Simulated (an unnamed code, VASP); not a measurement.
## CoSi2: VASP beside the unnamed code

One calculation is typed for both programs; each brings its own data sets. How far apart do they land? The cell is taken from a series of runs on this material, whose earlier steps may have relaxed, scaled, displaced or heated it; both programs get it as it stands.

Program: the unnamed code. Level of theory: plane waves, with VASP 6.6.1 beside it; PBEsol. Results are calculated unless marked as measured.

## (1) Set-up

Symmetry: R-3m, No. 166, trigonal system. Conventional cell: a = 3.606 Å, b = 3.606 Å, c = 9.581 Å, α = 90.00°, β = 90.00°, γ = 120.00°. Nearest to Si lie 4 Co at 2.26 to 2.32 Å and 3 Si at 2.53 Å. Nearest to Co lie 8 Si at 2.26 to 2.32 Å. Farther neighbours are not listed.

## (2) VASP: zone-centre phonons, PBEsol

Second derivatives magnify differences that forces hide, and they need a tight electronic threshold.

Lines of VASP's logs that name or quote its potential files are left out.

Contents of INCAR:

```
SYSTEM = CoSi2
PREC = Accurate
ENCUT = 600
EDIFF = 1E-08
NELM = 120
ISMEAR = 1
SIGMA = 0.2
LREAL = .FALSE.
ALGO = Normal
GGA = PS
NBANDS = 14
LASPH = .TRUE.
LORBIT = 11
LWAVE = .FALSE.
LCHARG = .FALSE.
ISIF = 2
IBRION = 8
GGA_COMPAT = .FALSE.
KPAR = 2
```

Contents of POSCAR:

```
CoSi2
1.0
    0.1438659119      2.6938899349      2.6938899349
    2.6938899349      0.1438659119      2.6938899349
    2.6938899349      2.6938899349      0.1438659119
Si Co
2 1
Direct
    0.2420813667      0.2420813667      0.2420813667
    0.7579186333      0.7579186333      0.7579186333
    0.0000000000      0.0000000000      0.0000000000
```

Contents of KPOINTS:

```
Automatic mesh
0
Gamma
16 16 16
0 0 0
```

Potentials, in the order of the species: Si and Co (PBE family, release 64).

Launch:

```sh
mpirun -np 2 vasp_std
```

Numbers of over 12 decimals in the logs are rounded to 6 here.

Output:

```text
[banner, memory and clock lines left out]
running    2 mpi-ranks, on    1 nodes
 distrk:  each k-point on    1 cores,    2 groups
 distr:  one band on    1 cores,    1 groups

 POSCAR found type information on POSCAR SiCo
 POSCAR found :  2 types and       3 ions
|                                                                             |
|               ----> ADVICE to this user running VASP <----                  |
|                                                                             |
|     You enforced a specific xc type in the INCAR file but a different       |
|     [... a line on the potential file left out ...]
|     I HOPE YOU KNOW WHAT YOU ARE DOING!                                     |
|                                                                             |

 LDA part: xc-table for (Slater+PW92), standard interpolation
 POSCAR, INCAR and KPOINTS ok, starting setup
 FFT: planning ... GRIDC
 FFT: planning ... GRID_SOFT
 FFT: planning ... GRID
 WAVECAR not read
 entering main loop
       N       E                     dE             d eps       ncg     rms          rms(c)
DAV:   1     0.708782317239E+02    0.70878E+02   -0.76821E+03 11716   0.132E+03
DAV:   2    -0.182983943206E+02   -0.89177E+02   -0.81197E+02 12204   0.244E+02
DAV:   3    -0.224235319401E+02   -0.41251E+01   -0.40026E+01 15378   0.588E+01
DAV:   4    -0.225037808723E+02   -0.80249E-01   -0.80134E-01 13654   0.766E+00
DAV:   5    -0.225062104059E+02   -0.24295E-02   -0.24293E-02 15758   0.142E+00    0.161E+01
DAV:   6    -0.259579592637E+02   -0.34517E+01   -0.30875E+01 13290   0.124E+02    0.173E+01
DAV:   7    -0.208872395604E+02    0.50707E+01   -0.13982E+01 14774   0.972E+01    0.383E+00
DAV:   8    -0.208910441074E+02   -0.38045E-02   -0.97704E-01 14508   0.723E+00    0.203E+00
DAV:   9    -0.208502159444E+02    0.40828E-01   -0.99933E-02 14460   0.659E+00    0.465E-01
DAV:  10    -0.208497837138E+02    0.43223E-03   -0.71710E-03 17552   0.122E+00    0.106E-01
DAV:  11    -0.208496517824E+02    0.13193E-03   -0.58594E-04 16724   0.474E-01    0.400E-02
DAV:  12    -0.208496572687E+02   -0.54863E-05   -0.29759E-05 13972   0.519E-02    0.178E-02
DAV:  13    -0.208496569848E+02    0.28386E-06   -0.18989E-06 16458   0.114E-02    0.538E-03
DAV:  14    -0.208496569744E+02    0.10445E-07   -0.38279E-07 17150   0.844E-03    0.218E-03
DAV:  15    -0.208496570602E+02   -0.85769E-07   -0.97502E-08 16096   0.616E-03    0.645E-04
DAV:  16    -0.208496570987E+02   -0.38580E-07   -0.81594E-09  8322   0.935E-04    0.798E-05
DAV:  17    -0.208496570922E+02    0.65791E-08   -0.20990E-09  7650   0.790E-04
   1 F= -.20849657E+02 E0= -.20849606E+02  d E =-.154736E-03
 Linear response reoptimize wavefunctions to high precision
DAV:   1    -0.208496570934E+02   -0.12290E-08   -0.43607E-10  8460   0.295E-04
DAV:   2    -0.208496570934E+02   -0.86402E-11   -0.14556E-10  7248   0.136E-04
 Linear response DOF=           2
 Linear response progress:
  Degree of freedom:   1/  2
       N       E                     dE             d eps       ncg     rms          rms(c)
RMM:   1    -0.207906474789E-01   -0.20791E-01    0.27211E-02 76361   0.135E+00
RMM:   2    -0.181062547426E-01    0.26844E-02   -0.97987E-04 43502   0.593E-01    0.110E-01
RMM:   3    -0.183306891050E-01   -0.22443E-03   -0.56223E-04 49785   0.203E-01    0.663E-02
RMM:   4    -0.185043966221E-01   -0.17371E-03   -0.26445E-04 41043   0.204E-01    0.731E-02
RMM:   5    -0.185604466629E-01   -0.56050E-04   -0.97720E-05 39894   0.130E-01    0.865E-03
RMM:   6    -0.185511067366E-01    0.93399E-05   -0.16427E-05 53331   0.286E-02    0.555E-03
RMM:   7    -0.185268026085E-01    0.24304E-04   -0.20721E-06 48143   0.131E-02    0.212E-03
RMM:   8    -0.185410378621E-01   -0.14235E-04   -0.32376E-07 49453   0.586E-03    0.513E-04
RMM:   9    -0.185402138704E-01    0.82399E-06   -0.45440E-08 55412   0.190E-03    0.207E-04
RMM:  10    -0.185396388788E-01    0.57499E-06   -0.12653E-08 54022   0.617E-04    0.992E-05
RMM:  11    -0.185399599078E-01   -0.32103E-06   -0.48590E-10 51494   0.276E-04    0.230E-05
RMM:  12    -0.185399451033E-01    0.14805E-07   -0.15470E-09 57066   0.100E-04    0.136E-05
RMM:  13    -0.185399200321E-01    0.25071E-07   -0.10447E-09 54811   0.342E-05    0.328E-06
RMM:  14    -0.185399254979E-01   -0.54658E-08   -0.12787E-09 57633   0.155E-05    0.191E-06
 first order change of Fermi-energy  -0.16509E+00
 force on displaced ion       1 direction 1 : -10.663   0.761   0.761
 Linear response progress:
  Degree of freedom:   2/  2
       N       E                     dE             d eps       ncg     rms          rms(c)
RMM:   1    -0.176386124410E+00   -0.17639E+00   -0.13219E-01 50186   0.271E+00
RMM:   2    -0.172750886612E+00    0.36352E-02   -0.31115E-03 43628   0.754E-01    0.199E-01
RMM:   3    -0.172682717587E+00    0.68169E-04   -0.59367E-04 48219   0.186E-01    0.116E-01
RMM:   4    -0.173313876751E+00   -0.63116E-03   -0.36382E-04 51847   0.136E-01    0.101E-02
RMM:   5    -0.173294095619E+00    0.19781E-04   -0.17122E-05 52441   0.363E-02    0.577E-03
RMM:   6    -0.173289860135E+00    0.42355E-05   -0.13794E-06 47974   0.126E-02    0.447E-03
RMM:   7    -0.173270262854E+00    0.19597E-04   -0.52612E-07 52299   0.716E-03    0.115E-03
RMM:   8    -0.173258895594E+00    0.11367E-04   -0.41498E-08 53989   0.166E-03    0.395E-04
RMM:   9    -0.173255209734E+00    0.36859E-05   -0.33585E-09 50518   0.460E-04    0.718E-05
RMM:  10    -0.173254718235E+00    0.49150E-06   -0.21604E-09 55563   0.167E-04    0.230E-05
RMM:  11    -0.173254621437E+00    0.96797E-07   -0.19392E-09 53886   0.769E-05    0.664E-06
RMM:  12    -0.173254629366E+00   -0.79285E-08   -0.22515E-09 56646   0.370E-05    0.193E-06
 first order change of Fermi-energy   0.41019E-03
 force on displaced ion       3 direction 1 : -14.455   0.981   0.981
 Linear response finished
```

Hardware: 2 MPI ranks of Intel Xeon 6975P-C (Granite Rapids), shared host.

From OUTCAR (step 2):

```text
ion  position               nearest neighbor table
   1  0.242  0.242  0.242-   3 2.26   3 2.26   3 2.26   3 2.32   2 2.53   2 2.53   2 2.53   2 2.72
                             2 2.72   2 2.72
   2  0.758  0.758  0.758-   3 2.26   3 2.26   3 2.26   3 2.32   1 2.53   1 2.53   1 2.53   1 2.72
                             1 2.72   1 2.72
   3  0.000  0.000  0.000-   2 2.26   2 2.26   2 2.26   1 2.26   1 2.26   1 2.26   2 2.32   1 2.32

  LATTYP: Found a trigonal (rhomboedric) cell.
 ALAT       =     3.8124510965
 COS(alpha) =     0.5526164818

 Subroutine GETGRP returns: Found 12 space group operations
 (whereof 12 operations were pure point group operations)

The static configuration has the point symmetry D_3d.

 Found    417 irreducible k-points:

   k-points           NKPTS =    417   k-points in BZ     NKDIM =    417   number of bands    NBANDS=     14

   dimension x,y,z NGX =    30 NGY =   30 NGZ =   30
   dimension x,y,z NGXF=    60 NGYF=   60 NGZF=   60

   ENCUT  =  600.0 eV  44.10 Ry    6.64 a.u.   7.61  7.61  7.61*2*pi/ulx,y,z

   NELECT =      17.0000    total number of electrons

 k-points in reciprocal lattice and weights: Automatic mesh
   0.00000000  0.00000000  0.00000000       0.000
   0.06250000  0.00000000  0.00000000       0.001
   0.12500000  0.00000000  0.00000000       0.001
   0.18750000 -0.00000000 -0.00000000       0.001
   0.25000000  0.00000000  0.00000000       0.001
   0.31250000  0.00000000  0.00000000       0.001
   0.37500000 -0.00000000 -0.00000000       0.001
   0.43750000  0.00000000  0.00000000       0.001
   0.50000000  0.00000000  0.00000000       0.001
[...]
-0.43750000  0.50000000  0.43750000       0.001
   0.50000000  0.50000000  0.50000000       0.000

 average (electrostatic) potential at core
       1 -78.1972       2 -78.1972       3 -77.2680

  Total        2.0715749      2.0715749      2.0715749     -1.0278037     -1.0278037     -1.0278037
  in kB       92.2716575     92.2716575     92.2716575    -45.7802160    -45.7802160    -45.7802160
  external PRESSURE =      92.2716575 kB  Pullay stress =       0.0000000 kB

  energy-cutoff  :      600.00
  volume of cell :       35.97
      direct lattice vectors                 reciprocal lattice vectors
     0.143865912  2.693889935  2.693889935    -0.201176104  0.190977064  0.190977064
     2.693889935  0.143865912  2.693889935     0.190977064 -0.201176104  0.190977064
     2.693889935  2.693889935  0.143865912     0.190977064  0.190977064 -0.201176104

 POSITION                                       TOTAL-FORCE (eV/Angst)
 -----------------------------------------------------------------------------------
      1.33911      1.33911      1.33911        -0.000875     -0.000875     -0.000875
      4.19254      4.19254      4.19254         0.000875      0.000875      0.000875
      0.00000      0.00000      0.00000         0.000000      0.000000      0.000000
 -----------------------------------------------------------------------------------
    total drift:                               -0.000000      0.000000      0.000000

 Eigenvectors and eigenvalues of the dynamical matrix
 ----------------------------------------------------

   1 f  =   11.476850 THz    72.111173 2PiTHz  382.826499 cm-1    47.464415 meV
             X         Y         Z           dx          dy          dz
      1.339108  1.339108  1.339108     0.388323   -0.564167    0.175844
      4.192537  4.192537  4.192537    -0.388323    0.564167   -0.175844
      0.000000  0.000000  0.000000    -0.000000    0.000000    0.000000

   2 f  =   11.476850 THz    72.111173 2PiTHz  382.826499 cm-1    47.464415 meV
             X         Y         Z           dx          dy          dz
      1.339108  1.339108  1.339108    -0.427246   -0.122674    0.549920
      4.192537  4.192537  4.192537     0.427246    0.122674   -0.549920
      0.000000  0.000000  0.000000    -0.000000    0.000000    0.000000

   3 f  =   11.451423 THz    71.951412 2PiTHz  381.978353 cm-1    47.359259 meV
             X         Y         Z           dx          dy          dz
      1.339108  1.339108  1.339108     0.203815   -0.413041    0.209226
      4.192537  4.192537  4.192537     0.203815   -0.413041    0.209226
      0.000000  0.000000  0.000000    -0.281493    0.570458   -0.288965

   4 f  =   11.451423 THz    71.951412 2PiTHz  381.978353 cm-1    47.359259 meV
             X         Y         Z           dx          dy          dz
      1.339108  1.339108  1.339108    -0.359266    0.003124    0.356142
      4.192537  4.192537  4.192537    -0.359266    0.003124    0.356142
      0.000000  0.000000  0.000000     0.496188   -0.004314   -0.491874

   5 f  =   10.303253 THz    64.737247 2PiTHz  343.679524 cm-1    42.610811 meV
             X         Y         Z           dx          dy          dz
      1.339108  1.339108  1.339108    -0.292096   -0.292096   -0.292096
      4.192537  4.192537  4.192537    -0.292096   -0.292096   -0.292096
      0.000000  0.000000  0.000000     0.403352    0.403352    0.403352

   6 f  =   10.234300 THz    64.304005 2PiTHz  341.379510 cm-1    42.325646 meV
             X         Y         Z           dx          dy          dz
      1.339108  1.339108  1.339108     0.408248    0.408248    0.408248
      4.192537  4.192537  4.192537    -0.408248   -0.408248   -0.408248
      0.000000  0.000000  0.000000     0.000000    0.000000    0.000000

   7 f/i=    0.000832 THz     0.005227 2PiTHz    0.027749 cm-1     0.003440 meV
             X         Y         Z           dx          dy          dz
      1.339108  1.339108  1.339108    -0.285213   -0.285213   -0.285213
      4.192537  4.192537  4.192537    -0.285213   -0.285213   -0.285213
      0.000000  0.000000  0.000000    -0.413087   -0.413087   -0.413087

   8 f/i=    0.001873 THz     0.011770 2PiTHz    0.062485 cm-1     0.007747 meV
             X         Y         Z           dx          dy          dz
      1.339108  1.339108  1.339108    -0.284180   -0.105844    0.390025
      4.192537  4.192537  4.192537    -0.284180   -0.105844    0.390025
      0.000000  0.000000  0.000000    -0.411523   -0.153273    0.564796

   9 f/i=    0.001873 THz     0.011770 2PiTHz    0.062485 cm-1     0.007747 meV
             X         Y         Z           dx          dy          dz
      1.339108  1.339108  1.339108    -0.286290    0.389252   -0.102962
      4.192537  4.192537  4.192537    -0.286290    0.389252   -0.102962
      0.000000  0.000000  0.000000    -0.414578    0.563678   -0.149100

 ELASTIC MODULI CONTR FROM IONIC RELAXATION (kBar)
 Direction    XX          YY          ZZ          XY          YZ          ZX
 --------------------------------------------------------------------------------
 XX         -60.9035     29.8030     29.8030     77.8854   -183.2932     74.6512
 YY          29.8030    -60.9035     29.8030     74.6512     77.8854   -183.2932
 ZZ          29.8030     29.8030    -60.9035   -183.2932     74.6512     77.8854
 XY          77.8854     74.6512   -183.2932   -738.2573      4.5784      4.5784
 YZ        -183.2932     77.8854     74.6512      4.5784   -738.2573      4.5784
 ZX          74.6512   -183.2932     77.8854      4.5784      4.5784   -738.2573
 --------------------------------------------------------------------------------
```

This run has no spin polarisation, so a moment on Co, if there is one, isn't seen. Its electron count is odd, so without a moment it is a metal by construction.

(Part 1 of 2 ends here.)

[Lines on the potential files, build, host, timing and source positions are cut from VASP's logs without a mark.]

[Logs are printed without paths, hosts, clocks, repeated set-up lines and the standing remarks that a program may print on its own settings, such as how far it seeks lower states.]

[Hosts, paths, dates, database ids (printed as entryN), source tags and the programs' standing remarks are cut or masked in the printed files.]

[VASP runs that did not converge can be left out without a line of their own.]
